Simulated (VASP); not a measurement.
# YMgAl (P-62m) in VASP: further runs

YMgAl is run at these levels: r2SCAN; tasks: single point.

All numbers are computed with VASP 6.6.1; they aren't measurements. Logs are shortened: lines on timing, memory, paths and dates and some standing lists are left out, and cuts for length are marked.

## 1. The cell of the first run

Symmetry: P-62m, No. 189, hexagonal system. Conventional cell: a = 7.357 Å, b = 7.357 Å, c = 4.550 Å, α = 90.00°, β = 90.00°, γ = 120.00°. Y (site symmetry m2m) has 6 Al at 3.15 to 4.17 Å and 6 Mg at 3.30 to 3.58 Å and 4 Y at 3.78 Å within 4.2 Å. Within 3.8 Å of Mg (site symmetry m2m) lie 4 Al at 2.85 to 2.89 Å and 2 Mg at 3.08 Å and 6 Y at 3.30 to 3.58 Å. Al (site symmetry -6) has 3 Mg at 2.85 Å and 6 Y at 3.15 Å within 3.8 Å. Al (site symmetry -62m) has 6 Mg at 2.89 Å and 3 Y at 3.19 Å within 3.8 Å.

## 2. Single point, r2SCAN

Input file POSCAR:

```
YMgAl
1.0
    7.3572712896      0.0000000000      0.0000000000
   -3.6786356448      6.3715838394      0.0000000000
    0.0000000000      0.0000000000      4.5502585900
Y Mg Al
3 3 3
Direct
    0.0000000000      0.5670807400      0.0000000000
    0.4329192600      0.4329192600      0.0000000000
    0.5670807400      0.0000000000      0.0000000000
    0.7581923000      0.7581923000      0.5000000000
    0.2418077000      0.0000000000      0.5000000000
    0.0000000000      0.2418077000      0.5000000000
    0.6666666700      0.3333333300      0.5000000000
    0.0000000000      0.0000000000      0.0000000000
    0.3333333300      0.6666666700      0.5000000000
```

Input file INCAR.step1:

```
ALGO = Normal
EDIFF = 1E-5
ENCUT = 660
GGA = PE
GGA_COMPAT = False
ISMEAR = 0
LASPH = True
LCHARG = False
LREAL = False
LWAVE = True
NBANDS = 34
NELM = 120
PREC = Accurate
SIGMA = 0.1
```

Input file INCAR.step2:

```
ALGO = Normal
EDIFF = 1E-6
ENCUT = 660
GGA_COMPAT = False
ISIF = 2
ISMEAR = 0
ISTART = 1
LASPH = True
LCHARG = False
LMIXTAU = True
LREAL = False
LWAVE = False
METAGGA = R2SCAN
NBANDS = 34
NELM = 120
PREC = Accurate
SIGMA = 0.1
```

Input file KPOINTS:

```
k-points
0
Gamma
  3 3 4
```

Potentials or basis: VASP PAW PBE potentials, release 64 (Y_sv, Mg, Al).

Launch:

```
> cat potpaw_PBE.64/Y_sv/POTCAR potpaw_PBE.64/Mg/POTCAR potpaw_PBE.64/Al/POTCAR > POTCAR
> cp INCAR.step1 INCAR
> mpirun -np 1 vasp_std > vasp.out
> cp INCAR.step2 INCAR
> mpirun -np 1 vasp_std > vasp.out
```

OUTCAR:

```text
EDIFF = 1E-6
   ENCUT = 660
   ISIF = 2
   ISMEAR = 0
   ISTART = 1
   LASPH = True
   LREAL = False
   METAGGA = R2SCAN
   NELM = 120
   PREC = Accurate

 ion  position               nearest neighbor table
   1  0.000  0.567  0.000-   9 3.15   9 3.15   7 3.15   7 3.15   8 3.19   6 3.30   6 3.30   4 3.58
                             4 3.58   5 3.58   5 3.58   2 3.78   2 3.78   3 3.78   3 3.78
   2  0.433  0.433  0.000-   7 3.15   7 3.15   9 3.15   9 3.15   8 3.19   4 3.30   4 3.30   6 3.58
                             6 3.58   5 3.58   5 3.58   1 3.78   1 3.78   3 3.78   3 3.78
   3  0.567  0.000  0.000-   7 3.15   7 3.15   9 3.15   9 3.15   8 3.19   5 3.30   5 3.30   6 3.58
                             6 3.58   4 3.58   4 3.58   2 3.78   1 3.78   2 3.78   1 3.78
   4  0.758  0.758  0.500-   9 2.85   7 2.85   8 2.89   8 2.89   5 3.08   6 3.08   2 3.30   2 3.30
                             1 3.58   1 3.58   3 3.58   3 3.58
   5  0.242  0.000  0.500-   9 2.85   7 2.85   8 2.89   8 2.89   4 3.08   6 3.08   3 3.30   3 3.30
                             1 3.58   2 3.58   1 3.58   2 3.58
   6  0.000  0.242  0.500-   7 2.85   9 2.85   8 2.89   8 2.89   5 3.08   4 3.08   1 3.30   1 3.30
                             2 3.58   2 3.58   3 3.58   3 3.58
   7  0.667  0.333  0.500-   6 2.85   5 2.85   4 2.85   3 3.15   3 3.15   1 3.15   1 3.15   2 3.15
                             2 3.15
   8  0.000  0.000  0.000-   5 2.89   5 2.89   6 2.89   4 2.89   4 2.89   6 2.89   3 3.19   2 3.19
                             1 3.19
   9  0.333  0.667  0.500-   5 2.85   6 2.85   4 2.85   1 3.15   1 3.15   3 3.15   3 3.15   2 3.15
                             2 3.15

  LATTYP: Found a hexagonal cell.
 ALAT       =     7.3572712896
 C/A-ratio  =     0.6184709535

  Lattice vectors:

 A1 = (   7.3572712896,   0.0000000000,   0.0000000000)
 A2 = (  -3.6786356448,   6.3715838394,   0.0000000000)
 A3 = (   0.0000000000,   0.0000000000,   4.5502585900)

Analysis of symmetry for initial positions (statically):
=====================================================================
 Subroutine PRICEL returns:
 Original cell was already a primitive cell.

 Routine SETGRP: Setting up the symmetry group for a
 hexagonal supercell.

 Subroutine GETGRP returns: Found 12 space group operations
 (whereof 12 operations were pure point group operations)
 out of a pool of 24 trial point group operations.

The static configuration has the point symmetry D_3h.

Analysis of symmetry for dynamics (positions and initial velocities):
=====================================================================
 Subroutine PRICEL returns:
 Original cell was already a primitive cell.

 Routine SETGRP: Setting up the symmetry group for a
 hexagonal supercell.

 Subroutine GETGRP returns: Found 12 space group operations
 (whereof 12 operations were pure point group operations)
 out of a pool of 24 trial point group operations.

The dynamic configuration has the point symmetry D_3h.

 Subroutine INISYM returns: Found 12 space group operations
 (whereof 12 operations are pure point group operations),
 and found     1 'primitive' translations

----------------------------------------------------------------------------------------

                                     Primitive cell

  volume of cell :     213.3046

  direct lattice vectors                    reciprocal lattice vectors
     7.357271290  0.000000000  0.000000000     0.135919957  0.078473424  0.000000000
    -3.678635645  6.371583839  0.000000000     0.000000000  0.156946848  0.000000000
     0.000000000  0.000000000  4.550258590     0.000000000  0.000000000  0.219767730

  length of vectors
     7.357271290  7.357271290  4.550258590     0.156946848  0.156946848  0.219767730

  position of ions in fractional coordinates (direct lattice)
     1.000000000  0.567080740  0.000000000
     0.432919260  0.432919260  0.000000000
     0.567080740  0.000000000  0.000000000
     0.758192300  0.758192300  0.500000000
     0.241807700  0.000000000  0.500000000
     1.000000000  0.241807700  0.500000000
     0.666666670  0.333333330  0.500000000
     0.000000000  0.000000000  0.000000000
     0.333333330  0.666666670  0.500000000

  ion indices of the primitive-cell ions
   primitive index   ion index
                 1           1
                 2           2
                 3           3
                 4           4
                 5           5
                 6           6
                 7           7
                 8           8
                 9           9

----------------------------------------------------------------------------------------

 KPOINTS: k-points

Automatic generation of k-mesh.
 Grid dimensions read from file:
 generate k-points for:    3    3    4

 Generating k-lattice:

  Cartesian coordinates                     Fractional coordinates (reciprocal lattice)
     0.045306652  0.026157808  0.000000000     0.333333333  0.000000000  0.000000000
     0.000000000  0.052315616  0.000000000     0.000000000  0.333333333  0.000000000
     0.000000000  0.000000000  0.054941932     0.000000000  0.000000000  0.250000000

  Length of vectors
     0.052315616  0.052315616  0.054941932

  Shift w.r.t. Gamma in fractional coordinates (k-lattice)
     0.000000000  0.000000000  0.000000000

 Subroutine IBZKPT returns following result:
 ===========================================

 Found      9 irreducible k-points:

 Following reciprocal coordinates:
            Coordinates               Weight
  0.000000  0.000000  0.000000      1.000000
  0.333333  0.000000  0.000000      6.000000
  0.333333  0.333333  0.000000      2.000000
  0.000000  0.000000  0.250000      2.000000
  0.333333  0.000000  0.250000     12.000000
  0.333333  0.333333  0.250000      4.000000
  0.000000  0.000000  0.500000      1.000000
  0.333333  0.000000  0.500000      6.000000
  0.333333  0.333333  0.500000      2.000000
   k-points           NKPTS =      9   k-points in BZ     NKDIM =      9   number of bands    NBANDS=     34
   number of dos      NEDOS =    301   number of ions     NIONS =      9
   total plane-waves  NPLWV = 163840
   dimension x,y,z NGX =    64 NGY =   64 NGZ =   40
   dimension x,y,z NGXF=   128 NGYF=  128 NGZF=   80
   ions per type =               3   3   3
   NGX,Y,Z   is equivalent  to a cutoff of  14.46, 14.46, 14.61 a.u.
   NGXF,Y,Z  is equivalent  to a cutoff of  28.92, 28.92, 29.23 a.u.
 SYSTEM =  unknown system
   PREC   = accura    normal or accurate (medium, high low for compatibility)
   ISTART =      1    job   : 0-new  1-cont  2-samecut
   ICHARG =      0    charge: 1-file 2-atom 10-const
   ISPIN  =      1    spin polarized calculation?
   LNONCOLLINEAR =      F non collinear calculations
   LSORBIT =      F    spin-orbit coupling
   LASPH  =      T    aspherical Exc in radial PAW
   ENCUT  =  660.0 eV  48.51 Ry    6.96 a.u.  15.41 15.41  9.53*2*pi/ulx,y,z
   NELM   =    120;   NELMIN=  2; NELMDL=  0     # of ELM steps
   EDIFF  = 0.1E-05   stopping-criterion for ELM
   LREAL  =      F    real-space projection
   EDIFFG = 0.1E-04   stopping-criterion for IOM
   NSW    =      0    number of steps for IOM
   IBRION =     -1    ionic relax: 0-MD 1-quasi-New 2-CG
   NFREE  =      0    steps in history (QN), initial steepest desc. (CG)
   ISIF   =      2    stress and relaxation
   ISYM   =      2    0-nonsym 1-usesym 2-fastsym
   POTIM  = 0.5000    time-step for ionic-motion
   TEBEG  =    0.0;   TEEND  =   0.0 temperature during run
   PSTRESS=    0.0 pullay stress
   NELECT =      48.0000    total number of electrons
   NUPDOWN=      -1.0000    fix difference up-down
   EMIN   =  10.00;   EMAX   =-10.00  energy-range for DOS
   EFERMI =   0.00;   METHOD = LEGACY
   ISMEAR =     0;   SIGMA  =   0.10  broadening in eV -4-tet -1-fermi 0-gaus
   EFERMI_NEDOS =   21; number of points for ismear=-14 and -15
   IALGO  =     38    algorithm
   IMIX   =      4    mixing-type and parameters
     AMIX     =   0.40;   BMIX     =  1.00
     AMIX_MAG =   1.60;   BMIX_MAG =  1.00
  volume/ion in A,a.u.               =      23.70       159.94
  Fermi-wavevector in a.u.,A,eV,Ry     =   0.995761  1.881716 13.490723  0.991540
  Thomas-Fermi vector in A             =   2.127803
   LORBIT       =      0    0 simple, 1 ext, 2 COOP (PROOUT), +10 PAW based schemes
   METAGGA = R2SCAN    functional components
   LHFCALC =     F    Hartree Fock is set to
   AEXX    =    0.0000 exact exchange contribution
   IVDW    =     0    specifies the selected vdW correction
   LEPSILON=     F    determine dielectric tensor
   LRPA    =     F    only Hartree local field effects (RPA)
 non-spin polarized calculation
 Gauss-broadening in eV      SIGMA  =   0.10
  energy-cutoff  :      660.00
  volume of cell :      213.30
 maximum number of plane-waves:      8257
 NGX is ok and might be reduce to    64
   NGX = 31   NGY = 31   NGZ = 19

 number of electron      48.0000001 magnetization

 Free energy of the ion-electron system (eV)
  ---------------------------------------------------
  ext. energy  EPLUGINS =         0.00000000
  ---------------------------------------------------
  free energy    TOTEN  =       -96.83185371 eV

  energy without entropy =      -96.81334878  energy(sigma->0) =      -96.82260124

 E-fermi :   3.8509     XC(G=0):  -9.9773

 val. band max:        3.8235035724   @ k =   0.3333   0.3333   0.5000
 cond. band min:       3.8674504803   @ k =   0.3333   0.0000   0.0000
 fundamental gap:      0.0439469078
 Fermi energy:         3.8508958964

 k-point     1 :       0.0000    0.0000    0.0000
  band No.  band energies     occupation
      1     -40.3771      2.00000
      2     -40.3590      2.00000
      3     -40.3590      2.00000
      4     -19.8133      2.00000
      5     -19.8133      2.00000
      6     -19.7819      2.00000
[... 26 lines left out ...]
     33       7.0932      0.00000
     34       7.0932      0.00000

 k-point     2 :       0.3333    0.0000    0.0000
  band No.  band energies     occupation
      1     -40.3732      2.00000
      2     -40.3628      2.00000
      3     -40.3590      2.00000
      4     -19.8156      2.00000
      5     -19.7967      2.00000
      6     -19.7434      2.00000
[... 26 lines left out ...]
     33       7.2090      0.00000
     34       7.2857      0.00000

 k-point     3 :       0.3333    0.3333    0.0000
  band No.  band energies     occupation
      1     -40.3680      2.00000
      2     -40.3680      2.00000
      3     -40.3590      2.00000
      4     -19.7998      2.00000
      5     -19.7795      2.00000
      6     -19.7795      2.00000
[... 26 lines left out ...]
     33       6.7272      0.00000
     34       6.7272      0.00000

 k-point     4 :       0.0000    0.0000    0.2500
  band No.  band energies     occupation
      1     -40.3765      2.00000
      2     -40.3585      2.00000
      3     -40.3585      2.00000
      4     -19.8113      2.00000
      5     -19.8113      2.00000
      6     -19.7784      2.00000
[... 26 lines left out ...]
     33       7.3116      0.00000
     34       7.6519      0.00000

 k-point     5 :       0.3333    0.0000    0.2500
  band No.  band energies     occupation
      1     -40.3727      2.00000
      2     -40.3623      2.00000
      3     -40.3585      2.00000
      4     -19.8133      2.00000
      5     -19.7947      2.00000
      6     -19.7419      2.00000
[... 26 lines left out ...]
     33       7.4220      0.00000
     34       7.7867      0.00000

 k-point     6 :       0.3333    0.3333    0.2500
  band No.  band energies     occupation
      1     -40.3675      2.00000
      2     -40.3675      2.00000
      3     -40.3585      2.00000
      4     -19.7979      2.00000
      5     -19.7776      2.00000
      6     -19.7776      2.00000
[... 26 lines left out ...]
     33       6.8858      0.00000
     34       8.0174      0.00000

 k-point     7 :       0.0000    0.0000    0.5000
  band No.  band energies     occupation
      1     -40.3760      2.00000
      2     -40.3580      2.00000
      3     -40.3580      2.00000
      4     -19.8093      2.00000
      5     -19.8093      2.00000
      6     -19.7749      2.00000
[... 26 lines left out ...]
     33       6.6797      0.00000
     34       7.2326      0.00000

 k-point     8 :       0.3333    0.0000    0.5000
  band No.  band energies     occupation
      1     -40.3722      2.00000
      2     -40.3618      2.00000
      3     -40.3580      2.00000
      4     -19.8110      2.00000
      5     -19.7926      2.00000
      6     -19.7404      2.00000
[... 26 lines left out ...]
     33       7.1031      0.00000
     34       7.1286      0.00000

 k-point     9 :       0.3333    0.3333    0.5000
  band No.  band energies     occupation
      1     -40.3670      2.00000
      2     -40.3670      2.00000
      3     -40.3580      2.00000
      4     -19.7959      2.00000
      5     -19.7756      2.00000
      6     -19.7756      2.00000
[... 26 lines left out ...]
     33       7.0430      0.00000
     34       7.0928      0.00000

------------------------ aborting loop because EDIFF is reached ----------------------------------------

  FORCE on cell =-STRESS in cart. coord.  units (eV):
  Direction    XX          YY          ZZ          XY          YZ          ZX
  --------------------------------------------------------------------------------------
  -------------------------------------------------------------------------------------
  Total       -0.3352186     -0.3352186      0.2489181      0.0000000      0.0000000      0.0000000
  in kB       -2.5178996     -2.5178996      1.8696776      0.0000000      0.0000000      0.0000000
  external PRESSURE =      -1.0553738 kB  Pullay stress =       0.0000000 kB

 VOLUME and BASIS-vectors are now :
 -----------------------------------------------------------------------------
  energy-cutoff  :      660.00
  volume of cell :      213.30
      direct lattice vectors                 reciprocal lattice vectors
     7.357271290  0.000000000  0.000000000     0.135919957  0.078473424  0.000000000
    -3.678635645  6.371583839  0.000000000     0.000000000  0.156946848  0.000000000
     0.000000000  0.000000000  4.550258590     0.000000000  0.000000000  0.219767730

 POSITION                                       TOTAL-FORCE (eV/Angst)
 -----------------------------------------------------------------------------------
     -2.08608      3.61320      0.00000         0.008061     -0.013961     -0.000000
      1.59255      2.75838      0.00000         0.008061      0.013961     -0.000000
      4.17217      0.00000      0.00000        -0.016121     -0.000000     -0.000000
      2.78911      4.83089      2.27513         0.032449      0.056203      0.000000
      1.77904      0.00000      2.27513        -0.064897     -0.000000      0.000000
     -0.88952      1.54070      2.27513         0.032449     -0.056203     -0.000000
      3.67864      2.12386      2.27513         0.000000     -0.000000      0.000000
      0.00000      0.00000      0.00000         0.000000     -0.000000      0.000000
     -0.00000      4.24772      2.27513         0.000000     -0.000000      0.000000
 -----------------------------------------------------------------------------------
    total drift:                                0.000001      0.000001     -0.000000

  FREE ENERGIE OF THE ION-ELECTRON SYSTEM (eV)
  ---------------------------------------------------
  free  energy   TOTEN  =       -96.8318537085 eV

  energy  without entropy=      -96.8133487766  energy(sigma->0) =      -96.82260124
```

Wall time 16 min (1 thread of AMD EPYC 7R13, shared host); peak memory 0.51 GiB.

What came out:

```
Free energy            : -96.8319 eV
Pressure               : -0.1 GPa
Largest force          : 0.065 eV/Å
Band gap on the k mesh : zero (bands 24 and 25 overlap by 0.63 eV)
```

Forces on the atoms (eV/Å):
```
Y    0.008 -0.014  0.000
Y    0.008  0.014  0.000
Y   -0.016  0.000  0.000
Mg   0.032  0.056  0.000
Mg  -0.065  0.000  0.000
Mg   0.032 -0.056  0.000
Al   0.000  0.000  0.000
Al   0.000  0.000  0.000
Al   0.000  0.000  0.000
```

Caveat: the PAW data sets were made with another functional, which shifts forces and pressure a little.

(Continued in part 2 of 2.)

The gap in the log of VASP goes by the Fermi energy; the results here count the filled bands.